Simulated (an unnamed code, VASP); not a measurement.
**Cr (Chromium) in two plane-wave programs**

Aim: how closely do two programs agree when they are given the same cell, functional and k mesh?

Method: plane waves, with VASP 6.6.1 beside it; single point at LDA, in the unnamed code.

### 1. The starting structure

Symmetry: Im-3m, No. 229, cubic system. Conventional cell: a = 2.884 Å, b = 2.884 Å, c = 2.884 Å, α = 90.00°, β = 90.00°, γ = 90.00°. Nearest to Cr lie 8 Cr at 2.50 Å.

As a file:

```
Cr
1.0
    -1.44195    1.44195    1.44195
     1.44195   -1.44195    1.44195
     2.88390    2.88390   -2.88390
Cr
2
Direct
  0.00000 0.00000 0.00000
  0.00000 0.00000 0.50000
```

### 2. VASP: single point, LDA

A single point gives forces, pressure and levels at one fixed geometry, so differences don't come from the geometry; what else differs is listed under the comparison.

Lines of VASP's logs that name or quote its potential files are left out.

File INCAR:

```
SYSTEM = Cr
PREC = Accurate
ENCUT = 400
EDIFF = 1E-06
NELM = 100
ISMEAR = -1
SIGMA = 0.05
LREAL = .FALSE.
ALGO = Normal
GGA = CA
NBANDS = 19
ISPIN = 2
MAGMOM = 3 -3
LASPH = .TRUE.
LMAXMIX = 4
LORBIT = 11
LWAVE = .FALSE.
LCHARG = .FALSE.
KPAR = 4
ISIF = 2
```

File POSCAR:

```
Cr
1.0
   -1.4419500000      1.4419500000      1.4419500000
    1.4419500000     -1.4419500000      1.4419500000
    2.8839000000      2.8839000000     -2.8839000000
Cr
2
Direct
    0.0000000000      0.0000000000      0.0000000000
    0.0000000000      0.0000000000      0.5000000000
```

File KPOINTS:

```
Automatic mesh
0
Gamma
11 11 11
0 0 0
```

The projector-augmented-wave data sets are Cr_pv (PBE family, release 64).

The run is started by

```console
mpirun -np 4 vasp_std
```

Numbers of over 12 decimals in the logs are rounded to 6 here.

Output:

```text
[banner, memory and clock lines left out]
running    4 mpi-ranks, on    1 nodes
 distrk:  each k-point on    1 cores,    4 groups
 distr:  one band on    1 cores,    1 groups

 POSCAR found type information on POSCAR Cr
 POSCAR found :  1 types and       2 ions
|                                                                             |
|               ----> ADVICE to this user running VASP <----                  |
|                                                                             |
|     You enforced a specific xc type in the INCAR file but a different       |
|     [... a line on the potential file left out ...]
|     I HOPE YOU KNOW WHAT YOU ARE DOING!                                     |
|                                                                             |

 LDA part: xc-table for (Slater(with rela. corr.)+CA(PZ))
 , standard interpolation
 POSCAR, INCAR and KPOINTS ok, starting setup
 FFT: planning ... GRIDC
 FFT: planning ... GRID_SOFT
 FFT: planning ... GRID
 WAVECAR not read
 entering main loop
       N       E                     dE             d eps       ncg     rms          rms(c)
DAV:   1     0.208420012717E+03    0.20842E+03   -0.12055E+04 16544   0.128E+03
DAV:   2    -0.160240373542E+02   -0.22444E+03   -0.21951E+03 16607   0.398E+02
DAV:   3    -0.231109011222E+02   -0.70869E+01   -0.69939E+01 17600   0.854E+01
DAV:   4    -0.232193407504E+02   -0.10844E+00   -0.10816E+00 22184   0.949E+00
DAV:   5    -0.232212960495E+02   -0.19553E-02   -0.19435E-02 18370   0.118E+00    0.246E+01
DAV:   6    -0.208500513807E+02    0.23712E+01   -0.19512E+01 16917   0.473E+01    0.790E+00
DAV:   7    -0.210910586195E+02   -0.24101E+00   -0.75772E-01 17514   0.649E+00    0.456E+00
DAV:   8    -0.211001732171E+02   -0.91146E-02   -0.49679E-02 19094   0.229E+00    0.162E+00
DAV:   9    -0.210982811190E+02    0.18921E-02   -0.16045E-01 19785   0.368E+00    0.332E-01
DAV:  10    -0.210991245018E+02   -0.84338E-03   -0.56948E-03 17431   0.634E-01    0.881E-02
DAV:  11    -0.210991732619E+02   -0.48760E-04   -0.19465E-04 24027   0.129E-01    0.476E-02
DAV:  12    -0.210991947506E+02   -0.21489E-04   -0.98084E-05 20496   0.102E-01    0.181E-02
DAV:  13    -0.210991974192E+02   -0.26686E-05   -0.18179E-05 19641   0.390E-02    0.442E-03
DAV:  14    -0.210991974998E+02   -0.80549E-07   -0.76648E-07  9916   0.988E-03
   1 F= -.21099197E+02 E0= -.21090706E+02  d E =-.169839E-01  mag=     0.0000
```

Hardware: 4 MPI ranks of Intel Xeon 6975P-C (Granite Rapids), shared host.

Parts of OUTCAR (step 2):

```text
ion  position               nearest neighbor table
   1  0.000  0.000  0.000-   2 2.50   2 2.50   2 2.50   2 2.50   2 2.88   2 2.88   2 2.88   2 2.88

  LATTYP: Found a base centered orthorhombic cell.
 ALAT       =     2.8839000000
 B/A-ratio  =     1.4142135624
 C/A-ratio  =     1.4142135624

 Subroutine GETGRP returns: Found  8 space group operations
 (whereof  8 operations were pure point group operations)

The static configuration has the point symmetry D_2h.

 Found    216 irreducible k-points:

   k-points           NKPTS =    216   k-points in BZ     NKDIM =    216   number of bands    NBANDS=     19

   dimension x,y,z NGX =    16 NGY =   16 NGZ =   36
   dimension x,y,z NGXF=    32 NGYF=   32 NGZF=   72

   ENCUT  =  400.0 eV  29.40 Ry    5.42 a.u.   4.07  4.07  8.15*2*pi/ulx,y,z

   NELECT =      24.0000    total number of electrons

 k-points in reciprocal lattice and weights: Automatic mesh
   0.00000000  0.00000000  0.00000000       0.001
   0.09090909  0.00000000  0.00000000       0.006
   0.18181818  0.00000000  0.00000000       0.006
   0.27272727  0.00000000  0.00000000       0.006
   0.36363636  0.00000000  0.00000000       0.006
   0.45454545  0.00000000  0.00000000       0.006
   0.09090909  0.09090909  0.00000000       0.003
   0.18181818  0.09090909 -0.00000000       0.006
   0.27272727  0.09090909  0.00000000       0.006
[...]
-0.09090909 -0.36363636  0.45454545       0.003
  -0.18181818 -0.27272727  0.45454545       0.003

 average (electrostatic) potential at core
       1 -66.0602       2 -66.0602

 E-fermi :  10.0873

 spin component 1
 k-point     1 :       0.0000    0.0000    0.0000
  band No.  band energies     occupation
    ...
      8       5.8445      1.00000
      9       7.7603      1.00000
     10       9.2232      1.00000
     11       9.2234      1.00000
     12       9.2269      1.00000
     13      11.1222      0.00000
     14      11.1248      0.00000
     15      11.1376      0.00000
     16      11.2134      0.00000
     17      11.4364      0.00000
    ...

 k-point     2 :       0.0909    0.0000    0.0000
  band No.  band energies     occupation
    ...
      9       7.8207      1.00000
     10       9.0944      1.00000
     11       9.1995      1.00000
     12       9.4581      1.00000
     13      10.0752      0.56062
     14      10.9881      0.00000
     15      11.0968      0.00000
     16      11.1342      0.00000
     17      11.7286      0.00000
     18      13.4443      0.00000
    ...

 k-point     3 :       0.1818    0.0000    0.0000
  band No.  band energies     occupation
    ...
      8       6.5881      1.00000
      9       7.8906      1.00000
     10       8.7586      1.00000
     11       8.8912      1.00000
     12       9.0512      1.00000
     13      10.1161      0.36021
     14      10.8067      0.00000
     15      10.9889      0.00000
     16      11.1728      0.00000
     17      11.6278      0.00000
    ...

 k-point     4 :       0.2727    0.0000    0.0000
  band No.  band energies     occupation
    ...
      8       6.8520      1.00000
      9       7.8308      1.00000
     10       8.3453      1.00000
     11       8.5803      1.00000
     12       8.9359      1.00000
     13      10.8612      0.00000
     14      10.9510      0.00000
     15      11.0648      0.00000
     16      11.2511      0.00000
     17      11.5917      0.00000
    ...

 k-point     5 :       0.3636    0.0000    0.0000
  band No.  band energies     occupation
    ...
      8       6.2898      1.00000
      9       7.8697      1.00000
     10       7.9879      1.00000
     11       9.4339      1.00000
     12       9.6236      0.99991
     13      11.0432      0.00000
     14      11.0548      0.00000
     15      11.3524      0.00000
     16      11.6887      0.00000
     17      12.0542      0.00000
    ...

 k-point     6 :       0.4545    0.0000    0.0000
  band No.  band energies     occupation
    ...
      6     -32.2723      1.00000
      7       5.8478      1.00000
      8       5.8966      1.00000
      9       7.7744      1.00000
     10       7.7845      1.00000
     11      10.7324      0.00000
     12      10.8826      0.00000
     13      11.1302      0.00000
     14      11.2007      0.00000
     15      11.4275      0.00000
    ...

  Total       -3.8301501     -3.8301501     -3.7904073      0.0168013      0.0000000      0.0000000
  in kB     -255.8502157   -255.8502157   -253.1954370      1.1223126      0.0000000      0.0000000
  external PRESSURE =    -254.9652895 kB  Pullay stress =       0.0000000 kB

  energy-cutoff  :      400.00
  volume of cell :       23.99
      direct lattice vectors                 reciprocal lattice vectors
    -1.441950000  1.441950000  1.441950000     0.000000000  0.346752661  0.346752661
     1.441950000 -1.441950000  1.441950000     0.346752661  0.000000000  0.346752661
     2.883900000  2.883900000 -2.883900000     0.173376331  0.173376331  0.000000000

 POSITION                                       TOTAL-FORCE (eV/Angst)
 -----------------------------------------------------------------------------------
      0.00000      0.00000      0.00000        -0.000000      0.000000     -0.000000
      1.44195      1.44195     -1.44195         0.000000     -0.000000      0.000000
 -----------------------------------------------------------------------------------
    total drift:                                0.000000      0.000000     -0.000000

  FREE ENERGIE OF THE ION-ELECTRON SYSTEM (eV)
  ---------------------------------------------------
  free  energy   TOTEN  =       -21.0991974998 eV

  energy  without entropy=      -21.0822135573  energy(sigma->0) =      -21.09070553

 total charge
# of ion       s       p       d       tot
------------------------------------------
    1        0.386   6.382   4.199  10.967
    2        0.386   6.382   4.199  10.967
--------------------------------------------------
tot          0.771  12.764   8.399  21.934

 magnetization (x)
# of ion       s       p       d       tot
------------------------------------------
    1       -0.000  -0.000  -0.000  -0.000
    2        0.000   0.000   0.000   0.000
--------------------------------------------------
tot          0.000   0.000   0.000   0.000

[... 1 further part left out ...]
```

The moments of the start collapse, so the state is non-magnetic; other starts or orders were not tried. The PAW data sets were made with PBE, though LDA sets exist; this is a small mismatch. At this level the cell is under a tension of 25.5 GPa, so at these settings it is away from equilibrium.

### 3. The unnamed code: single point, LDA

The unnamed code runs on its default PAW (the set named soft_2) files.

The same cell, functional (in two slightly different forms), mesh and smearing now go to the unnamed code, which takes its cutoff from its data sets.

File input.yaml:

```yaml
crystal:
  lattice:
    - [-1.44195, 1.44195, 1.44195]
    - [1.44195, -1.44195, 1.44195]
    - [2.8839, 2.8839, -2.8839]
  atoms:
    - { symbol: Cr, position: [0.0, 0.0, 0.0], spin: 3.0 }
    - { symbol: Cr, position: [0.0, 0.0, 0.5], spin: -3.0 }
hamiltonian:
  xc: lda
  pseudopotentials: { kind: paw }
magnetization:
  spin_polarized: true
kpoints:
  mp_grid: { grid: [11, 11, 11] }
scf:
  occupations: { method: fermi_dirac, width: 0.05 }
  n_extra_bands: 9
output:
  forces: true
  stress: true
  eigenvalues: true
```

The run is started by

```console
dft run input.yaml --threads 2 --pin off --max-ram 4608MiB --backend cpu --events-out ev --progress --plain --runs-dir out
```

Output:

```text
scf.n_extra_bands = 9 over 14 filled bands (N_el = 28.0): the run solves 23 bands
Engine: dft, aarch64-unknown-linux-gnu
Pseudopotentials: kind: paw
Pseudopotential: Cr, paw, valence charge 14, recommended cutoff 420 eV (normal), Cr.paw
Functional definition: SPW92
  exchange = slater_x
  correlation = pw_c
Crystal: 2 atoms, lattice volume = 23.985 Å³
Basis set: ecut = 420 eV, 459 PW (Γ)
Bands: 23, of which v1, the nominal top of the filled ones, is band 14 counted from 1 (13 counted from 0)
Symmetry: 8 space group operations
Space group: Cmmm (ITA 65), of the structure as read, at distance tolerance 2.9e-5 Å
Magnetic group: BNS 65.490 (UNI 588), of the structure as read, at distance tolerance 2.9e-5 Å
k-points: 216 of 1331
Non-local potential: Cr, projectors of the file, l = 0: 3, l = 1: 2, l = 2: 3, l = 3: 1
PAW form: soft (Blöchl's): semilocal exchange-correlation on the pseudo side does not see the compensation charge
PAW frozen core: Cr, regenerated for the run's functional, and the local potential with it (the file was generated under x = pbe(κ = 0.804, μ = 0.219515), c = pbe(β = 0.066725))
PAW one-centre angular grid: Cr, 590 points (default); XC on 64 Gauss nodes
Initial density: superposition of atomic densities (chi_scale 0.1, normalization cell)
Starting moments: Σ|m| = 6 μB on 2 of 2 sites
Starting magnetic order: antiferromagnet; a translation exchanges its spin sublattices: spin-degenerate at every k-point
Initial wavefunctions: pseudopotential atomic-orbital guess
Functional: x = slater, c = lda
SCF iter   1: F=—  HF=-6653.616276 eV  |F-HF|=—  |Δ(HF+E_count)|=         —  Δρ=2.56e-1 (↑2.56e-1 ↓2.56e-1)  dr2=1.25e1  dr2_m=1.09e1  M=0.000 μB ∫|m|=0.352 μB  β_m=0.30  ethr=3.10e-3  ⟨swp⟩=4.2  Hψ=17147  notcnv=0  defer=7
Mixer restart at iter 1: flushing history
preconditioner: auto → none  [metal: Δε(μ)=0.012 eV  Ē_g=8.961 eV  σ=0.050 eV  W_gap=0.06  n_scr=6 (ndim 8)  ℏωp=26.3 eV  f_vac=0.000  D(μ)=1.62/eV (n_scr^D=22)  sad-step TF]
SCF iter   2: F=—  HF=-6648.342494 eV  |F-HF|=—  |Δ(HF+E_count)|=    5.27e0  Δρ=1.66e-1 (↑1.66e-1 ↓1.66e-1)  dr2=3.73e0  dr2_m=5.05e0  M=0.000 μB ∫|m|=0.427 μB  β_m=0.54  ethr=3.10e-3  ⟨swp⟩=2.0  Hψ=10627  notcnv=0  defer=603
SCF iter   3: F=—  HF=-6645.971755 eV  |F-HF|=—  |Δ(HF+E_count)|=    2.37e0  Δρ=3.80e-2 (↑3.80e-2 ↓3.80e-2)  dr2=2.42e-1  dr2_m=2.57e-1  M=0.000 μB ∫|m|=0.243 μB  β_m=0.60  ethr=3.10e-3  ⟨swp⟩=2.1  Hψ=8142  notcnv=0  defer=574
SCF iter   4: F=—  HF=-6645.911943 eV  |F-HF|=—  |Δ(HF+E_count)|=   5.98e-2  Δρ=8.12e-3 (↑8.12e-3 ↓8.12e-3)  dr2=2.65e-2  dr2_m=5.45e-3  M=0.000 μB ∫|m|=0.068 μB  β_m=0.69  ethr=8.64e-4  ⟨swp⟩=2.9  Hψ=10124  notcnv=0  defer=469
SCF iter   5: F=—  HF=-6645.932515 eV  |F-HF|=—  |Δ(HF+E_count)|=   2.06e-2  Δρ=2.39e-3 (↑2.39e-3 ↓2.39e-3)  dr2=3.33e-3  dr2_m=3.26e-4  M=0.000 μB ∫|m|=0.023 μB  β_m=0.85  ethr=9.48e-5  ⟨swp⟩=2.2  Hψ=8020  notcnv=0  defer=454
SCF iter   6: F=—  HF=-6645.935184 eV  |F-HF|=—  |Δ(HF+E_count)|=   2.67e-3  Δρ=8.44e-4 (↑8.44e-4 ↓8.44e-4)  dr2=9.07e-5  dr2_m=1.27e-4  M=0.000 μB ∫|m|=0.005 μB  β_m=0.76  ethr=1.19e-5  ⟨swp⟩=2.0  Hψ=7079  notcnv=0  defer=454
SCF iter   7: F=—  HF=-6645.935156 eV  |F-HF|=—  |Δ(HF+E_count)|=   2.74e-5  Δρ=2.65e-4 (↑2.65e-4 ↓2.65e-4)  dr2=2.25e-6  dr2_m=1.48e-5  M=0.000 μB ∫|m|=0.002 μB  β_m=0.88  ethr=3.24e-7  ⟨swp⟩=2.7  Hψ=7970  notcnv=0  defer=454
SCF iter   8: F=—  HF=-6645.935156 eV  |F-HF|=—  |Δ(HF+E_count)|=   1.27e-7  Δρ=1.24e-5 (↑1.24e-5 ↓1.24e-5)  dr2=6.96e-8  dr2_m=1.02e-8  M=0.000 μB ∫|m|=0.000 μB  β_m=0.90  ethr=8.03e-9  ⟨swp⟩=2.4  Hψ=7473  notcnv=0  defer=454
SCF iter   9: F=—  HF=-6645.935156 eV  |F-HF|=—  |Δ(HF+E_count)|=   3.17e-8  Δρ=7.72e-6 (↑7.72e-6 ↓7.72e-6)  dr2=8.10e-9  dr2_m=1.07e-8  M=0.000 μB ∫|m|=0.000 μB  β_m=0.88  ethr=2.49e-10  ⟨swp⟩=2.8  Hψ=7707  notcnv=0  defer=454
SCF iter  10: F=—  HF=-6645.935156 eV  |F-HF|=—  |Δ(HF+E_count)|=  1.64e-11  Δρ=1.13e-6 (↑1.13e-6 ↓1.13e-6)  dr2=2.98e-10  dr2_m=1.90e-10  M=0.000 μB ∫|m|=0.000 μB  β_m=0.94  ethr=2.89e-11  ⟨swp⟩=2.2  Hψ=6380  notcnv=0  defer=454
SCF iter  11: F=-6645.935156 eV  HF=-6645.935156 eV  |F-HF|=9.09e-13  |Δ(HF+E_count)|=  1.55e-11  Δρ=4.28e-8 (↑4.28e-8 ↓4.28e-8)  dr2=8.18e-13  dr2_m=4.93e-14  M=0.000 μB ∫|m|=0.000 μB  ethr=1.06e-12  ⟨swp⟩=5.0  Hψ=17797  notcnv=0
SCF 1 converged in 11 iterations: F = -6645.935156 eV  dr2 = 8.18e-13
  greatest PAW one-centre occupation: 1.000 electrons in one spin orbital (limit 2), on the Cr atom at site 1 (counted from 0), in its partial waves of l = 0
WARN: the starting moments were not kept: the SCF closed with an absolute magnetisation of 5.7e-7 μB, where they sum to 6 μB in size (2 sites). That is at most 0.1 of that sum. Measured as dr2_m measures the in/out step, that magnetisation stands 1.2e-13 eV from none, at or under the dr2_threshold of 1.0e-7 eV: it is no larger than a step whose dr2_m would equal this threshold. The system may hold no moment; this SCF [...]
SCF converged after 11 iterations
Magnetization: 0.0000 μB (14.0000 up, 14.0000 down)
Absolute magnetization: 0.0000 μB (∫|ρ↑−ρ↓|, with the PAW one-centre terms)
Spin contamination: 0.0000 ħ² per cell (⟨S²⟩ above its minimum at these occupations)
Per-site moments (μB) at R_I (Å): [(-2.46972375902824e-7, 1.030231), (2.46972375902824e-7, 1.030231)]
Free energy (F): -6645.935156 eV
Harris-Foulkes:  -6645.935156 eV  (|F-HF|=9.09e-13)
Internal energy: -6645.918177 eV  (E = F + TS)
E sigma→0 (E₀):  -6645.926667 eV
Entropy (-TS):   -0.016979 eV (-8.490 meV/atom)
Fermi energy:    18.250539 eV
--- Per-component energies (eV) ---
  E_band       = -314.678444
  E_kinetic    = 685.027470
  E_local      = -2424.036296  (includes V_loc(G=0)·N_el)
  E_nonlocal   = 165.416062
  E_hartree    = 1046.792779
  E_xc         = -277.612751
  E_vxc        = -356.086038  (∫ρ·V_xc dr)
  E_paw        = -2280.698357  (= ΣΔE_a)
  E_vpaw       = -478.585891  (= ΣTr[D̂ρ^β])
  E_aug_tail   = 0.000725  (compensation charges beyond the density's cutoff)
  E_ewald      = -3561.538060
  E_core_change = 0.730249  (= ΣΔE_core)
  E_smearing   = -0.016979  (= −TS)
  E_closure    = 0.000000  (closes the sum)
  Σ components = -6645.935156   (vs F -6645.935156, Δ=0.00e0)
--- Forces (eV/Å), atoms counted from 1 ---
  atom   1  Cr    -0.00000000    -0.00000000    -0.00000000
  atom   2  Cr     0.00000000     0.00000000     0.00000000
  max |Σ_I F_I| component: 4.42e-29 eV/Å
--- Stress (GPa, compression-positive) ---
      -24.450337       0.153146       0.000000
        0.153146     -24.450337       0.000000
        0.000000      -0.000000     -24.194848
  P = ⅓ Tr σ = -24.3652 GPa (-243.652 kbar)
--- Band table (eV; the first three rows and the last of 432) ---
  k-point 0 ↑: bands = [... 10 lower, 15.9118, 17.3842, 17.3844, 17.3878, 19.2949, 19.2974, 19.3092, 19.3324, ... 5 higher]
  k-point 1 ↑: bands = [... 10 lower, 15.9386, 17.3541, 17.3796, 17.4437, 19.0130, 19.2593, 19.2974, 19.3630, ... 5 higher]
  k-point 2 ↑: bands = [... 10 lower, 16.0173, 17.2570, 17.3582, 17.6194, 18.4132, 19.1621, 19.3053, 19.3136, ... 5 higher]
  k-point 215 ↓: bands = [... 10 lower, 15.3132, 15.8062, 17.5079, 18.1223, 18.5326, 18.7376, 20.6703, 20.7277, ... 5 higher]
```

It took 19 s on 2 threads of Arm Neoverse N1, shared host; peak memory 0.53 GiB; 37 s of CPU time.

Reading the cycles: dr2 is the Hartree energy of the density residual (eV), the measure of convergence; HF is the Harris–Foulkes estimate of the energy, which meets the free energy F at convergence.

The run ends at a pressure of -24.37 GPa.

### 4. Comparison

Known differences besides the PAW data sets themselves: the two LDA forms differ slightly; the data sets hold 28 valence electrons in the unnamed code (default PAW (the set named soft_2) files) and 24 in VASP; the cutoff is 420 eV in the unnamed code and 400 eV in VASP; the unnamed code makes its cores anew for this functional, VASP keeps those of its PBE data sets. Total energies have different zeros and are not compared.

Both answers:

```csv
quantity,unnamed code,VASP,difference
pressure (GPa),-24.37,-25.50,+1.13
```

The unnamed code's pressure holds a Pulay correction of 0.15 GPa; VASP's holds none.

### 5. Outcome

- difference in pressure (single point, LDA): 1.1 GPa

In words: The difference in pressure is 1.1 GPa (single point, LDA), beyond the 1 GPa picked in this series as the mark of a large difference. 1 further run on this material is not shown. How closely two codes agree says nothing of how well the functional describes the real material.

[Lines on the potential files, build, host, timing and source positions are cut from VASP's logs without a mark.]

[Logs are printed without paths, hosts, clocks, repeated set-up lines and the standing remarks that a program may print on its own settings, such as how far it seeks lower states.]

[Hosts, paths, dates, database ids (printed as entryN), source tags and the programs' standing remarks are cut or masked in the printed files.]
